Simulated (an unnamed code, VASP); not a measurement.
# BN: VASP beside the unnamed code, part 2 of 3

Aim: how closely do two programs agree when they are given the same cell, functional and k mesh? The cell is taken from a series of runs on this material, whose earlier steps may have relaxed, scaled, displaced or heated it; both programs get it as it stands.

VASP 6.6.1 and the unnamed code.

So far: Starting point; the unnamed code: zone-centre phonons, PBEsol.

### 3. VASP: zone-centre phonons, PBEsol

Level of this step: PBEsol; plane waves and PAW (B, N) (VASP).

The same cell, functional and mesh now go to VASP, with its own data sets.

Lines of VASP's logs that name or quote its potential files are left out.

The input, INCAR:

```
SYSTEM = BN
PREC = Accurate
ENCUT = 600
EDIFF = 1E-08
NELM = 120
ISMEAR = 0
SIGMA = 0.01
LREAL = .FALSE.
ALGO = Normal
GGA = PS
NBANDS = 14
LORBIT = 11
LWAVE = .FALSE.
LCHARG = .FALSE.
ISIF = 2
IBRION = 8
LEPSILON = .TRUE.
LASPH = .TRUE.
GGA_COMPAT = .FALSE.
EFERMI = MIDGAP
KPAR = 2
```

The input, POSCAR:

```
BN
1.0
    2.5043107756      0.0000000000      0.0000000000
   -1.2521553878      2.1687967506      0.0000000000
    0.0000000000      0.0000000000      7.0330427804
B N
2 2
Direct
    0.3333333334      0.6666666668      0.2500000000
    0.6666666668      0.3333333334      0.7500000000
    0.3333333334      0.6666666668      0.7500000000
    0.6666666668      0.3333333334      0.2500000000
```

The input, KPOINTS:

```
Automatic mesh
0
Gamma
12 12 4
0 0 0
```

PAW data sets: B and N (PBE family, release 64).

Launch:

```bash
mpirun -np 2 vasp_std
```

Output:

```text
[banner, memory and clock lines left out]
running    2 mpi-ranks, on    1 nodes
 distrk:  each k-point on    1 cores,    2 groups
 distr:  one band on    1 cores,    1 groups

 POSCAR found type information on POSCAR B N
 POSCAR found :  2 types and       4 ions
|                                                                             |
|               ----> ADVICE to this user running VASP <----                  |
|                                                                             |
|     You enforced a specific xc type in the INCAR file but a different       |
|     [... a line on the potential file left out ...]
|     I HOPE YOU KNOW WHAT YOU ARE DOING!                                     |
|                                                                             |

 LDA part: xc-table for (Slater+PW92), standard interpolation
 POSCAR, INCAR and KPOINTS ok, starting setup
 FFT: planning ... GRIDC
 FFT: planning ... GRID_SOFT
 FFT: planning ... GRID
 WAVECAR not read
 entering main loop
       N       E                     dE             d eps       ncg     rms          rms(c)
DAV:   1     0.650158476843E+02    0.65016E+02   -0.87153E+03  1596   0.118E+03
DAV:   2    -0.352837194767E+02   -0.10030E+03   -0.90690E+02  2206   0.264E+02
DAV:   3    -0.400343277314E+02   -0.47506E+01   -0.47153E+01  2100   0.588E+01
DAV:   4    -0.400782860949E+02   -0.43958E-01   -0.43947E-01  1894   0.597E+00
DAV:   5    -0.400788339922E+02   -0.54790E-03   -0.54779E-03  2106   0.653E-01    0.110E+01
DAV:   6    -0.369721865159E+02    0.31066E+01   -0.61043E+00  2004   0.202E+01    0.501E+00
DAV:   7    -0.366696421734E+02    0.30254E+00   -0.51259E-01  1998   0.582E+00    0.307E+00
DAV:   8    -0.365809277040E+02    0.88714E-01   -0.26507E-01  1848   0.365E+00    0.461E-01
DAV:   9    -0.365767672653E+02    0.41604E-02   -0.16161E-02  1782   0.108E+00    0.179E-01
DAV:  10    -0.365776590703E+02   -0.89180E-03   -0.10803E-03  1818   0.267E-01    0.323E-02
DAV:  11    -0.365777882556E+02   -0.12919E-03   -0.10482E-04  1956   0.864E-02    0.221E-02
DAV:  12    -0.365777934074E+02   -0.51518E-05   -0.26214E-05  1734   0.392E-02    0.269E-03
DAV:  13    -0.365777935375E+02   -0.13003E-06   -0.91105E-07  2094   0.744E-03    0.110E-03
DAV:  14    -0.365777936191E+02   -0.81616E-07   -0.17495E-07  1716   0.302E-03    0.311E-04
DAV:  15    -0.365777936153E+02    0.37646E-08   -0.16144E-09  1644   0.371E-04
   1 F= -.36577794E+02 E0= -.36577794E+02  d E =0.000000E+00
 Linear response reoptimize wavefunctions to high precision
DAV:   1    -0.365777936137E+02    0.16605E-08   -0.45559E-10  1230   0.184E-04
DAV:   2    -0.365777936137E+02   -0.16826E-10   -0.50603E-11   966   0.865E-05
 Linear response G [H, r] |phi>, progress :
  Direction:   1
       N       E                     dE             d eps       ncg     rms
RMM:   1    -0.563148300202E+02   -0.56315E+02    0.60534E+01  3412   0.726E+01
RMM:   2    -0.574360456171E+02   -0.11212E+01   -0.28523E+00  2645   0.153E+01
RMM:   3    -0.574739465242E+02   -0.37901E-01   -0.27098E-02  2888   0.132E+00
RMM:   4    -0.574752091263E+02   -0.12626E-02   -0.48842E-04  2997   0.190E-01
RMM:   5    -0.574752360150E+02   -0.26889E-04   -0.13010E-05  2978   0.283E-02
RMM:   6    -0.574752373317E+02   -0.13167E-05    0.12810E-07  3007   0.474E-03
RMM:   7    -0.574752373297E+02    0.20024E-08    0.41827E-05  2890   0.111E-03
RMM:   8    -0.574752373496E+02   -0.19906E-07    0.33706E-05  2243   0.414E-04
RMM:   9    -0.574752373500E+02   -0.46397E-09    0.37921E-05  1975   0.327E-04
RMM:  10    -0.574752373628E+02   -0.12720E-07    0.41558E-05  1817   0.311E-04
RMM:  11    -0.574752373592E+02    0.35051E-08    0.19766E-05  1700   0.311E-04
RMM:  12    -0.574752373752E+02   -0.15955E-07    0.32632E-05  1597   0.310E-04
 Linear response G [H, r] |phi>, progress :
  Direction:   2
       N       E                     dE             d eps       ncg     rms
RMM:   1    -0.598146878167E+02   -0.59815E+02   -0.59576E+00  3255   0.690E+01
RMM:   2    -0.611052249293E+02   -0.12905E+01   -0.17484E+00  2667   0.125E+01
RMM:   3    -0.611268284037E+02   -0.21603E-01   -0.20882E-02  2858   0.106E+00
RMM:   4    -0.611273603123E+02   -0.53191E-03   -0.32879E-04  2948   0.150E-01
RMM:   5    -0.611273699988E+02   -0.96865E-05   -0.89574E-06  2955   0.202E-02
RMM:   6    -0.611273703561E+02   -0.35734E-06    0.18621E-07  2974   0.325E-03
RMM:   7    -0.611273704075E+02   -0.51320E-07   -0.14965E-05  2780   0.747E-04
RMM:   8    -0.611273703672E+02    0.40301E-07    0.14012E-05  2171   0.324E-04
RMM:   9    -0.611273703705E+02   -0.33765E-08    0.97329E-06  1859   0.277E-04
RMM:  10    -0.611273703541E+02    0.16480E-07    0.10860E-05  1720   0.274E-04
RMM:  11    -0.611273703684E+02   -0.14362E-07    0.10346E-05  1623   0.274E-04
[...]
dielectric tensor                  component  3 :    -0.066    -0.083     2.862
 Linear response to external field, progress :
  Direction:   1
       N       E                     dE             d eps       ncg     rms          rms(c)
RMM:   1    -0.383641650207E+00   -0.38364E+00   -0.16578E+00  6863   0.313E+00
RMM:   2    -0.393563726890E+00   -0.99221E-02   -0.35826E-03  6018   0.347E-01    0.849E-01
RMM:   3    -0.388113045387E+00    0.54507E-02   -0.59431E-03  6129   0.527E-01    0.497E-01
[...]
RMM:   8    -0.176572278777E+00   -0.35463E-04   -0.21195E-07  2692   0.267E-03    0.340E-04
RMM:   9    -0.176568595212E+00    0.36836E-05   -0.31317E-08  2714   0.931E-04    0.435E-05
RMM:  10    -0.176568039899E+00    0.55531E-06   -0.32418E-09  2409   0.128E-04    0.149E-05
RMM:  11    -0.176568499259E+00   -0.45936E-06   -0.86465E-10  1745   0.541E-05    0.391E-06
 change of polarisation eV/A/(eV/A) component  3 :    -0.014    -0.017     0.316
 dielectric tensor                  component  3 :    -0.065    -0.082     2.497
 Linear response DOF=           4
 Linear response progress:
  Degree of freedom:   1/  4
       N       E                     dE             d eps       ncg     rms          rms(c)
RMM:   1    -0.533148967833E-01   -0.53315E-01   -0.51862E-02 14073   0.158E+00
RMM:   2    -0.415037182307E-01    0.11811E-01   -0.86934E-04 10147   0.396E-01    0.210E-01
RMM:   3    -0.410950742163E-01    0.40864E-03    0.22596E-03 10232   0.134E-01    0.115E-01
RMM:   4    -0.414125187607E-01   -0.31744E-03    0.18410E-03  9847   0.137E-01    0.125E-02
RMM:   5    -0.416313274722E-01   -0.21881E-03   -0.10472E-04 10769   0.188E-02    0.164E-03
RMM:   6    -0.416214442286E-01    0.98832E-05   -0.91444E-07 11036   0.193E-03    0.740E-04
RMM:   7    -0.416154410935E-01    0.60031E-05    0.69495E-08 10679   0.112E-03    0.866E-05
RMM:   8    -0.416159764338E-01   -0.53534E-06    0.78731E-07 11334   0.185E-04    0.489E-05
RMM:   9    -0.416160640356E-01   -0.87602E-07    0.49860E-07 10775   0.746E-05    0.759E-06
RMM:  10    -0.416160273344E-01    0.36701E-07    0.11519E-06 11356   0.166E-05    0.254E-06
RMM:  11    -0.416160233169E-01    0.40176E-08    0.91522E-07 10350   0.779E-06    0.436E-07
RMM:  12    -0.416160139093E-01    0.94076E-08    0.10333E-06  8413   0.360E-06    0.171E-07
RMM:  13    -0.416160226045E-01   -0.86952E-08    0.93121E-07  5986   0.311E-06    0.792E-08
 first order change of Fermi-energy   0.14011E-04
 force on displaced ion       1 direction 1 : -41.610   0.004   0.000
 Born effective charge ion    1 direction 1 :   2.707   0.000   0.000
 Linear response progress:
  Degree of freedom:   2/  4
       N       E                     dE             d eps       ncg     rms          rms(c)
RMM:   1    -0.479558449967E-01   -0.47956E-01    0.40903E-02  3911   0.128E+00
RMM:   2    -0.483892219977E-01   -0.43338E-03   -0.83894E-04  3069   0.209E-01    0.141E-01
RMM:   3    -0.481149353598E-01    0.27429E-03   -0.15990E-04  3068   0.507E-02    0.838E-02
RMM:   4    -0.479581162507E-01    0.15682E-03   -0.25147E-04  3129   0.518E-02    0.817E-03
RMM:   5    -0.478515232528E-01    0.10659E-03   -0.79896E-05  3033   0.167E-02    0.204E-03
RMM:   6    -0.478268257645E-01    0.24697E-04   -0.77876E-06  3218   0.440E-03    0.740E-04
RMM:   7    -0.478248181801E-01    0.20076E-05   -0.79519E-07  3293   0.147E-03    0.280E-04
RMM:   8    -0.478254293417E-01   -0.61116E-06   -0.18700E-06  3133   0.676E-04    0.747E-05
RMM:   9    -0.478257633012E-01   -0.33396E-06   -0.48077E-08  3388   0.198E-04    0.247E-05
RMM:  10    -0.478258045977E-01   -0.41296E-07   -0.43059E-09  3383   0.716E-05    0.709E-06
RMM:  11    -0.478258547048E-01   -0.50107E-07   -0.31834E-08  3456   0.189E-05    0.248E-06
RMM:  12    -0.478258415029E-01    0.13202E-07    0.57823E-09  3259   0.720E-06    0.684E-07
RMM:  13    -0.478258437084E-01   -0.22054E-08    0.11444E-09  2581   0.435E-06    0.797E-08
 first order change of Fermi-energy   0.13652E-03
 force on displaced ion       1 direction 3 :  -0.000  -0.000 -13.431
 Born effective charge ion    1 direction 3 :   0.000   0.000   0.648
 Linear response progress:
  Degree of freedom:   3/  4
       N       E                     dE             d eps       ncg     rms          rms(c)
RMM:   1    -0.236943528049E+00   -0.23694E+00    0.17228E-01 12028   0.331E+00
RMM:   2    -0.231881904592E+00    0.50616E-02   -0.43211E-03 10062   0.574E-01    0.269E-01
RMM:   3    -0.232838007541E+00   -0.95610E-03   -0.11249E-03  9606   0.224E-01    0.143E-01
RMM:   4    -0.235149106505E+00   -0.23111E-02   -0.97348E-04  9013   0.207E-01    0.247E-02
RMM:   5    -0.235181853981E+00   -0.32747E-04   -0.87902E-05 11037   0.416E-02    0.164E-03
RMM:   6    -0.235171961687E+00    0.98923E-05   -0.14811E-06 11185   0.370E-03    0.100E-03
RMM:   7    -0.235163606415E+00    0.83553E-05    0.75612E-06 11021   0.113E-03    0.224E-04
RMM:   8    -0.235167133763E+00   -0.35273E-05    0.36907E-07 10520   0.352E-04    0.380E-05
RMM:   9    -0.235167623990E+00   -0.49023E-06    0.86171E-07 11036   0.118E-04    0.953E-06
RMM:  10    -0.235167508464E+00    0.11553E-06   -0.38060E-08 11351   0.314E-05    0.309E-06
RMM:  11    -0.235167504607E+00    0.38569E-08   -0.56191E-07 10604   0.159E-05    0.735E-07
RMM:  12    -0.235167497458E+00    0.71484E-08   -0.48963E-07  8918   0.125E-05    0.103E-07
RMM:  13    -0.235167495865E+00    0.15934E-08   -0.50125E-07  6421   0.118E-05    0.320E-08
 first order change of Fermi-energy   0.18765E-03
 force on displaced ion       3 direction 1 : -41.625   0.001   0.000
 Born effective charge ion    3 direction 1 :  -2.707   0.001   0.000
 Linear response progress:
  Degree of freedom:   4/  4
       N       E                     dE             d eps       ncg     rms          rms(c)
RMM:   1    -0.267207510702E+00   -0.26721E+00    0.16314E-01  3508   0.297E+00
RMM:   2    -0.268136144124E+00   -0.92863E-03   -0.21745E-03  3009   0.332E-01    0.190E-01
RMM:   3    -0.268260606686E+00   -0.12446E-03   -0.15176E-03  2943   0.233E-01    0.853E-02
RMM:   4    -0.269179261781E+00   -0.91866E-03   -0.71525E-04  3037   0.155E-01    0.151E-02
RMM:   5    -0.269120900532E+00    0.58361E-04   -0.17419E-05  3247   0.290E-02    0.282E-03
RMM:   6    -0.269146416194E+00   -0.25516E-04   -0.41434E-07  3350   0.574E-03    0.952E-04
RMM:   7    -0.269128839346E+00    0.17577E-04   -0.46299E-08  3092   0.202E-03    0.132E-04
RMM:   8    -0.269128144270E+00    0.69508E-06    0.41764E-09  3485   0.399E-04    0.294E-05
RMM:   9    -0.269128356098E+00   -0.21183E-06    0.57363E-09  3430   0.634E-05    0.170E-05
RMM:  10    -0.269128402731E+00   -0.46633E-07    0.34635E-09  3349   0.449E-05    0.283E-06
RMM:  11    -0.269128409389E+00   -0.66575E-08   -0.16780E-09  3428   0.128E-05    0.147E-06
 first order change of Fermi-energy   0.47173E-04
 force on displaced ion       3 direction 3 :   0.000  -0.000 -13.626
 Born effective charge ion    3 direction 3 :   0.000   0.000  -0.647
 Born effective charges drift removed
 Linear response finished
```

[end of part 2 of 3]

[Lines on the potential files, build, host, timing and source positions are cut from VASP's logs without a mark.]

[Logs are printed without paths, hosts, clocks, repeated set-up lines and the standing remarks that a program may print on its own settings, such as how far it seeks lower states.]

[Hosts, paths, dates, database ids (printed as entryN), source tags and the programs' standing remarks are cut or masked in the printed files.]

[VASP runs that did not converge can be left out without a line of their own.]
